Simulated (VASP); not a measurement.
CaCo2As2, 5 atoms in the cell. Symmetry: I4/mmm, No. 139, tetragonal system. The conventional cell has a = 4.011 Å, b = 4.011 Å, c = 10.264 Å, α = 90.00°, β = 90.00°, γ = 90.00°. Ca (site symmetry 4/mmm) is surrounded by 8 As at 3.16 Å and 8 Co at 3.26 Å. Co (site symmetry -4m2) has 4 As at 2.33 Å as nearest neighbours. As (site symmetry 4mm) is surrounded by 4 Co at 2.33 Å. The cell is a database's computed one.

- Program: VASP 6.6.1
- Task: single point
- Functional: PBE
- Potentials or basis: VASP PAW PBE potentials, release 64 (Ca_sv, Co, As)
- Cutoff: 520 eV
- k mesh: 6 × 6 × 6
- Occupations: gaussian, width 0.1 eV
- Spin: collinear spin, typed start
- Starting moments: [0.0, 0.71, 0.71, 0.0, 0.0] μB
- Dipole correction: no
- Further INCAR settings: ALGO = Normal; EDIFF = 1e-06; NBANDS = 31

Potentials or basis: VASP PAW PBE potentials, release 64 (Ca_sv, Co, As).

The run is started by

```bash
$ cat potpaw_PBE.64/Ca_sv/POTCAR potpaw_PBE.64/Co/POTCAR potpaw_PBE.64/As/POTCAR > POTCAR
$ mpirun -np 1 vasp_std > vasp.out
```

Hardware: 1 thread of AMD EPYC 9R14 (Zen 4) (shared host).

Task: Estimate the wall time of this run.

Result: Run time: 4.3 min on 1 thread of AMD EPYC 9R14 (Zen 4), on a shared host, peak memory 0.44 GiB. Counts: scf iterations 15, k points 30.
